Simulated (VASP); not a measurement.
# CaCd3 (P6_3/mmc) in VASP: single point with PBEsol

Aim: the single point of CaCd3 with PBEsol.

All numbers are computed with VASP 6.6.1; they aren't measurements. Logs are shortened: lines on timing, memory, paths and dates and some standing lists are left out, and cuts for length are marked.

### 1 The cell of the first run

The structure is hexagonal, space group P6_3/mmc (No. 194). Conventional cell: a = 6.598 Å, b = 6.598 Å, c = 4.960 Å, α = 90.00°, β = 90.00°, γ = 120.00°. Ca (site symmetry -6m2) has 12 Cd at 3.19 to 3.30 Å within 4.2 Å. Cd (site symmetry mm2) has 8 Cd at 3.07 to 3.47 Å and 4 Ca at 3.19 to 3.30 Å within 4.0 Å.

### 2 Single point, PBEsol

The input, INCAR:

```
SYSTEM = CaCd3
PREC = Accurate
ENCUT = 520
EDIFF = 1E-7
ISMEAR = -1
SIGMA = 0.05
LREAL = .False.
LASPH = .True.
NELM = 80
ALGO = Normal
ISIF = 2
LWAVE = .False.
LCHARG = .True.
GGA = PS
LELF = .True.
LVHAR = .True.
NBANDS = 56
```

The input, KPOINTS:

```
regular mesh
0
Gamma
  7 7 8
  0 0 0
```

The input, POSCAR:

```
CaCd3
1.0
    6.5978869146      0.0000000000      0.0000000000
   -3.2989434573      5.7139376793      0.0000000000
    0.0000000000      0.0000000000      4.9603286017
Ca Cd
2 6
Direct
    0.6666666667      0.3333333333      0.2500000000
    0.3333333333      0.6666666667      0.7500000000
    0.3158225526      0.1579112763      0.7500000000
    0.8420887237      0.1579112763      0.7500000000
    0.8420887237      0.6841774474      0.7500000000
    0.6841774474      0.8420887237      0.2500000000
    0.1579112763      0.8420887237      0.2500000000
    0.1579112763      0.3158225526      0.2500000000
```

Potentials or basis: VASP PAW PBE potentials, release 64 (Ca_sv, Cd).

Started as:

```console
$ cat potpaw_PBE.64/Ca_sv/POTCAR potpaw_PBE.64/Cd/POTCAR > POTCAR
$ mpirun -np 1 vasp_std > vasp.out
```

OUTCAR:

```text
SYSTEM = CaCd3
   PREC = Accurate
   ENCUT = 520
   EDIFF = 1E-7
   ISMEAR = -1
   LREAL = .False.
   LASPH = .True.
   NELM = 80
   ISIF = 2
   GGA = PS

 ion  position               nearest neighbor table
   1  0.667  0.333  0.250-   4 3.19   4 3.19   5 3.19   5 3.19   3 3.19   3 3.19   6 3.30   8 3.30
                             7 3.30   7 3.30   6 3.30   8 3.30
   2  0.333  0.667  0.750-   7 3.19   7 3.19   8 3.19   8 3.19   6 3.19   6 3.19   3 3.30   5 3.30
                             4 3.30   4 3.30   3 3.30   5 3.30
   3  0.316  0.158  0.750-   7 3.07   7 3.07   8 3.07   8 3.07   5 3.13   4 3.13   1 3.19   1 3.19
                             2 3.30   2 3.30   5 3.47   4 3.47
   4  0.842  0.158  0.750-   6 3.07   6 3.07   8 3.07   8 3.07   5 3.13   3 3.13   1 3.19   1 3.19
                             2 3.30   2 3.30   5 3.47   3 3.47
   5  0.842  0.684  0.750-   6 3.07   7 3.07   6 3.07   7 3.07   3 3.13   4 3.13   1 3.19   1 3.19
                             2 3.30   2 3.30   4 3.47   3 3.47
   6  0.684  0.842  0.250-   4 3.07   4 3.07   5 3.07   5 3.07   8 3.13   7 3.13   2 3.19   2 3.19
                             1 3.30   1 3.30   8 3.47   7 3.47
   7  0.158  0.842  0.250-   3 3.07   3 3.07   5 3.07   5 3.07   8 3.13   6 3.13   2 3.19   2 3.19
                             1 3.30   1 3.30   8 3.47   6 3.47
   8  0.158  0.316  0.250-   3 3.07   4 3.07   3 3.07   4 3.07   6 3.13   7 3.13   2 3.19   2 3.19
                             1 3.30   1 3.30   7 3.47   6 3.47

  LATTYP: Found a hexagonal cell.
 ALAT       =     6.5978869146
 C/A-ratio  =     0.7518056411

  Lattice vectors:

 A1 = (   6.5978869146,   0.0000000000,   0.0000000000)
 A2 = (  -3.2989434573,   5.7139376793,   0.0000000000)
 A3 = (   0.0000000000,   0.0000000000,   4.9603286017)

Analysis of symmetry for initial positions (statically):
=====================================================================
 Subroutine PRICEL returns:
 Original cell was already a primitive cell.

 Routine SETGRP: Setting up the symmetry group for a
 hexagonal supercell.

 Subroutine GETGRP returns: Found 24 space group operations
 (whereof 12 operations were pure point group operations)
 out of a pool of 24 trial point group operations.

The static configuration has the point symmetry D_3d.
 The point group associated with its full space group is D_6h.

Analysis of symmetry for dynamics (positions and initial velocities):
=====================================================================
 Subroutine PRICEL returns:
 Original cell was already a primitive cell.

 Routine SETGRP: Setting up the symmetry group for a
 hexagonal supercell.

 Subroutine GETGRP returns: Found 24 space group operations
 (whereof 12 operations were pure point group operations)
 out of a pool of 24 trial point group operations.

The dynamic configuration has the point symmetry D_3d.
 The point group associated with its full space group is D_6h.

 Subroutine INISYM returns: Found 24 space group operations
 (whereof 12 operations are pure point group operations),
 and found     1 'primitive' translations

----------------------------------------------------------------------------------------

                                     Primitive cell

  volume of cell :     187.0040

  direct lattice vectors                    reciprocal lattice vectors
     6.597886915  0.000000000  0.000000000     0.151563677  0.087505330  0.000000000
    -3.298943457  5.713937679  0.000000000     0.000000000  0.175010659  0.000000000
     0.000000000  0.000000000  4.960328602     0.000000000  0.000000000  0.201599547

  length of vectors
     6.597886915  6.597886915  4.960328602     0.175010659  0.175010659  0.201599547

  position of ions in fractional coordinates (direct lattice)
     0.666666667  0.333333333  0.250000000
     0.333333333  0.666666667  0.750000000
     0.315822553  0.157911276  0.750000000
     0.842088724  0.157911276  0.750000000
     0.842088724  0.684177447  0.750000000
     0.684177447  0.842088724  0.250000000
     0.157911276  0.842088724  0.250000000
     0.157911276  0.315822553  0.250000000

  ion indices of the primitive-cell ions
   primitive index   ion index
                 1           1
                 2           2
                 3           3
                 4           4
                 5           5
                 6           6
                 7           7
                 8           8

----------------------------------------------------------------------------------------

 KPOINTS: regular mesh

Automatic generation of k-mesh.
 Grid dimensions read from file:
 generate k-points for:    7    7    8

 Generating k-lattice:

  Cartesian coordinates                     Fractional coordinates (reciprocal lattice)
     0.021651954  0.012500761  0.000000000     0.142857143 -0.000000000  0.000000000
     0.000000000  0.025001523  0.000000000     0.000000000  0.142857143  0.000000000
     0.000000000  0.000000000  0.025199943     0.000000000  0.000000000  0.125000000

  Length of vectors
     0.025001523  0.025001523  0.025199943

  Shift w.r.t. Gamma in fractional coordinates (k-lattice)
     0.000000000  0.000000000  0.000000000

 Subroutine IBZKPT returns following result:
 ===========================================

 Found     40 irreducible k-points:

 Following reciprocal coordinates:
            Coordinates               Weight
  0.000000  0.000000  0.000000      1.000000
  0.142857 -0.000000  0.000000      6.000000
  0.285714 -0.000000  0.000000      6.000000
  0.428571 -0.000000  0.000000      6.000000
  0.142857  0.142857  0.000000      6.000000
  0.285714  0.142857  0.000000     12.000000
[... 16 lines left out ...]
  0.428571  0.142857  0.250000     12.000000
  0.285714  0.285714  0.250000     12.000000
 [... further k-points ...]
   k-points           NKPTS =     40   k-points in BZ     NKDIM =     40   number of bands    NBANDS=     56
   number of dos      NEDOS =    301   number of ions     NIONS =      8
   total plane-waves  NPLWV = 100000
   dimension x,y,z NGX =    50 NGY =   50 NGZ =   40
   dimension x,y,z NGXF=   100 NGYF=  100 NGZF=   80
   ions per type =               2   6
   NGX,Y,Z   is equivalent  to a cutoff of  12.60, 12.60, 13.41 a.u.
   NGXF,Y,Z  is equivalent  to a cutoff of  25.20, 25.20, 26.81 a.u.
 SYSTEM =  CaCd3
   PREC   = accura    normal or accurate (medium, high low for compatibility)
   ISTART =      0    job   : 0-new  1-cont  2-samecut
   ICHARG =      2    charge: 1-file 2-atom 10-const
   ISPIN  =      1    spin polarized calculation?
   LNONCOLLINEAR =      F non collinear calculations
   LSORBIT =      F    spin-orbit coupling
   LASPH  =      T    aspherical Exc in radial PAW
   ENCUT  =  520.0 eV  38.22 Ry    6.18 a.u.  12.27 12.27  9.22*2*pi/ulx,y,z
   NELM   =     80;   NELMIN=  2; NELMDL= -5     # of ELM steps
   EDIFF  = 0.1E-06   stopping-criterion for ELM
   LREAL  =      F    real-space projection
   EDIFFG = 0.1E-05   stopping-criterion for IOM
   NSW    =      0    number of steps for IOM
   IBRION =     -1    ionic relax: 0-MD 1-quasi-New 2-CG
   NFREE  =      0    steps in history (QN), initial steepest desc. (CG)
   ISIF   =      2    stress and relaxation
   ISYM   =      2    0-nonsym 1-usesym 2-fastsym
   POTIM  = 0.5000    time-step for ionic-motion
   TEBEG  =    0.0;   TEEND  =   0.0 temperature during run
   PSTRESS=    0.0 pullay stress
   NELECT =      92.0000    total number of electrons
   NUPDOWN=      -1.0000    fix difference up-down
   EMIN   =  10.00;   EMAX   =-10.00  energy-range for DOS
   EFERMI =   0.00;   METHOD = LEGACY
   ISMEAR =    -1;   SIGMA  =   0.05  broadening in eV -4-tet -1-fermi 0-gaus
   EFERMI_NEDOS =   21; number of points for ismear=-14 and -15
   IALGO  =     38    algorithm
   IMIX   =      4    mixing-type and parameters
     AMIX     =   0.40;   BMIX     =  1.00
     AMIX_MAG =   1.60;   BMIX_MAG =  1.00
  volume/ion in A,a.u.               =      23.38       157.75
  Fermi-wavevector in a.u.,A,eV,Ry     =   1.292371  2.442227 22.724757  1.670223
  Thomas-Fermi vector in A             =   2.424083
   LORBIT       =      0    0 simple, 1 ext, 2 COOP (PROOUT), +10 PAW based schemes
   GGA     = PS    functional components
   LHFCALC =     F    Hartree Fock is set to
   AEXX    =    0.0000 exact exchange contribution
   IVDW    =     0    specifies the selected vdW correction
   LEPSILON=     F    determine dielectric tensor
   LRPA    =     F    only Hartree local field effects (RPA)
 non-spin polarized calculation
  energy-cutoff  :      520.00
  volume of cell :      187.00
 maximum number of plane-waves:      5058
 NGX is ok and might be reduce to    50
   NGX = 25   NGY = 25   NGZ = 19

 number of electron      92.0000023 magnetization

 Free energy of the ion-electron system (eV)
  ---------------------------------------------------
  ext. energy  EPLUGINS =         0.00000000
  ---------------------------------------------------
  free energy    TOTEN  =       -13.70341201 eV

  energy without entropy =      -13.67707665  energy(sigma->0) =      -13.69024433

 E-fermi :   2.7725     XC(G=0): -10.5697

 val. band max:        2.7524232008   @ k =   0.2857  -0.0000   0.1250
 cond. band min:       2.8066117852   @ k =   0.0000   0.0000   0.3750
 fundamental gap:      0.0541885844
 Fermi energy:         2.7725098156

 k-point     1 :       0.0000    0.0000    0.0000
  band No.  band energies     occupation
      1     -38.1097      2.00000
      2     -38.1078      2.00000
      3     -19.2562      2.00000
      4     -19.2458      2.00000
      5     -19.2458      2.00000
      6     -19.2422      2.00000
[... 48 lines left out ...]
     55       6.3254      0.00000
     56       6.3254      0.00000

 k-point     2 :       0.1429   -0.0000    0.0000
  band No.  band energies     occupation
      1     -38.1096      2.00000
      2     -38.1079      2.00000
      3     -19.2556      2.00000
      4     -19.2464      2.00000
      5     -19.2458      2.00000
      6     -19.2429      2.00000
[... 48 lines left out ...]
     55       6.1621      0.00000
     56       6.7516      0.00000
[... 1237 lines left out ...]
     55       6.5852      0.00000
     56       6.7141      0.00000

 k-point    24 :       0.2857    0.2857    0.2500
  band No.  band energies     occupation
      1     -38.1087      2.00000
      2     -38.1085      2.00000
      3     -19.2573      2.00000
      4     -19.2554      2.00000
      5     -19.2470      2.00000
      6     -19.2370      2.00000
[... 48 lines left out ...]
     55       6.7589      0.00000
     56       7.0158      0.00000

 [... further k-points ...]
[... 5 lines left out ...]
  --------------------------------------------------------------------------------------
  -------------------------------------------------------------------------------------
  Total        0.2090954      0.2090954      0.2855486      0.0000000     -0.0000000      0.0000000
  in kB        1.7914484      1.7914484      2.4464698      0.0000000     -0.0000000      0.0000000
  external PRESSURE =       2.0097889 kB  Pullay stress =       0.0000000 kB

 VOLUME and BASIS-vectors are now :
 -----------------------------------------------------------------------------
  energy-cutoff  :      520.00
  volume of cell :      187.00
      direct lattice vectors                 reciprocal lattice vectors
     6.597886915  0.000000000  0.000000000     0.151563677  0.087505330  0.000000000
    -3.298943457  5.713937679  0.000000000     0.000000000  0.175010659  0.000000000
     0.000000000  0.000000000  4.960328602     0.000000000  0.000000000  0.201599547

 POSITION                                       TOTAL-FORCE (eV/Angst)
 -----------------------------------------------------------------------------------
      3.29894      1.90465      1.24008         0.000000     -0.000000      0.000000
     -0.00000      3.80929      3.72025         0.000000     -0.000000      0.000000
      1.56282      0.90230      3.72025         0.011185      0.006457     -0.000000
      5.03507      0.90230      3.72025        -0.011185      0.006457      0.000000
      3.29894      3.90935      3.72025         0.000000     -0.012915      0.000000
      1.73612      4.81164      1.24008        -0.011185     -0.006457      0.000000
     -1.73612      4.81164      1.24008         0.011185     -0.006457      0.000000
      0.00000      1.80459      1.24008        -0.000000      0.012915     -0.000000
 -----------------------------------------------------------------------------------
    total drift:                               -0.000000      0.000000     -0.000000

  FREE ENERGIE OF THE ION-ELECTRON SYSTEM (eV)
  ---------------------------------------------------
  free  energy   TOTEN  =       -13.7034120148 eV

  energy  without entropy=      -13.6770766502  energy(sigma->0) =      -13.69024433
```

Wall time 7 min (1 thread of Intel Xeon Platinum 8259CL at 2.50GHz (Skylake/Cascade Lake), shared host); peak memory 0.51 GiB.

What came out:

* Free energy: -13.7034 eV
* Pressure: 0.2 GPa
* Largest force: 0.013 eV/Å
* Band gap on the k mesh: zero (bands 46 and 47 overlap by 1.31 eV)

Forces on the atoms (eV/Å):
```
Ca   0.000  0.000  0.000
Ca   0.000  0.000  0.000
Cd   0.011  0.006  0.000
Cd  -0.011  0.006  0.000
Cd   0.000 -0.013  0.000
Cd  -0.011 -0.006  0.000
Cd   0.011 -0.006  0.000
Cd   0.000  0.013  0.000
```

Caveat: the PAW data sets were made with another functional, which shifts forces and pressure a little.

The gap in the log of VASP goes by the Fermi energy; the results here count the filled bands.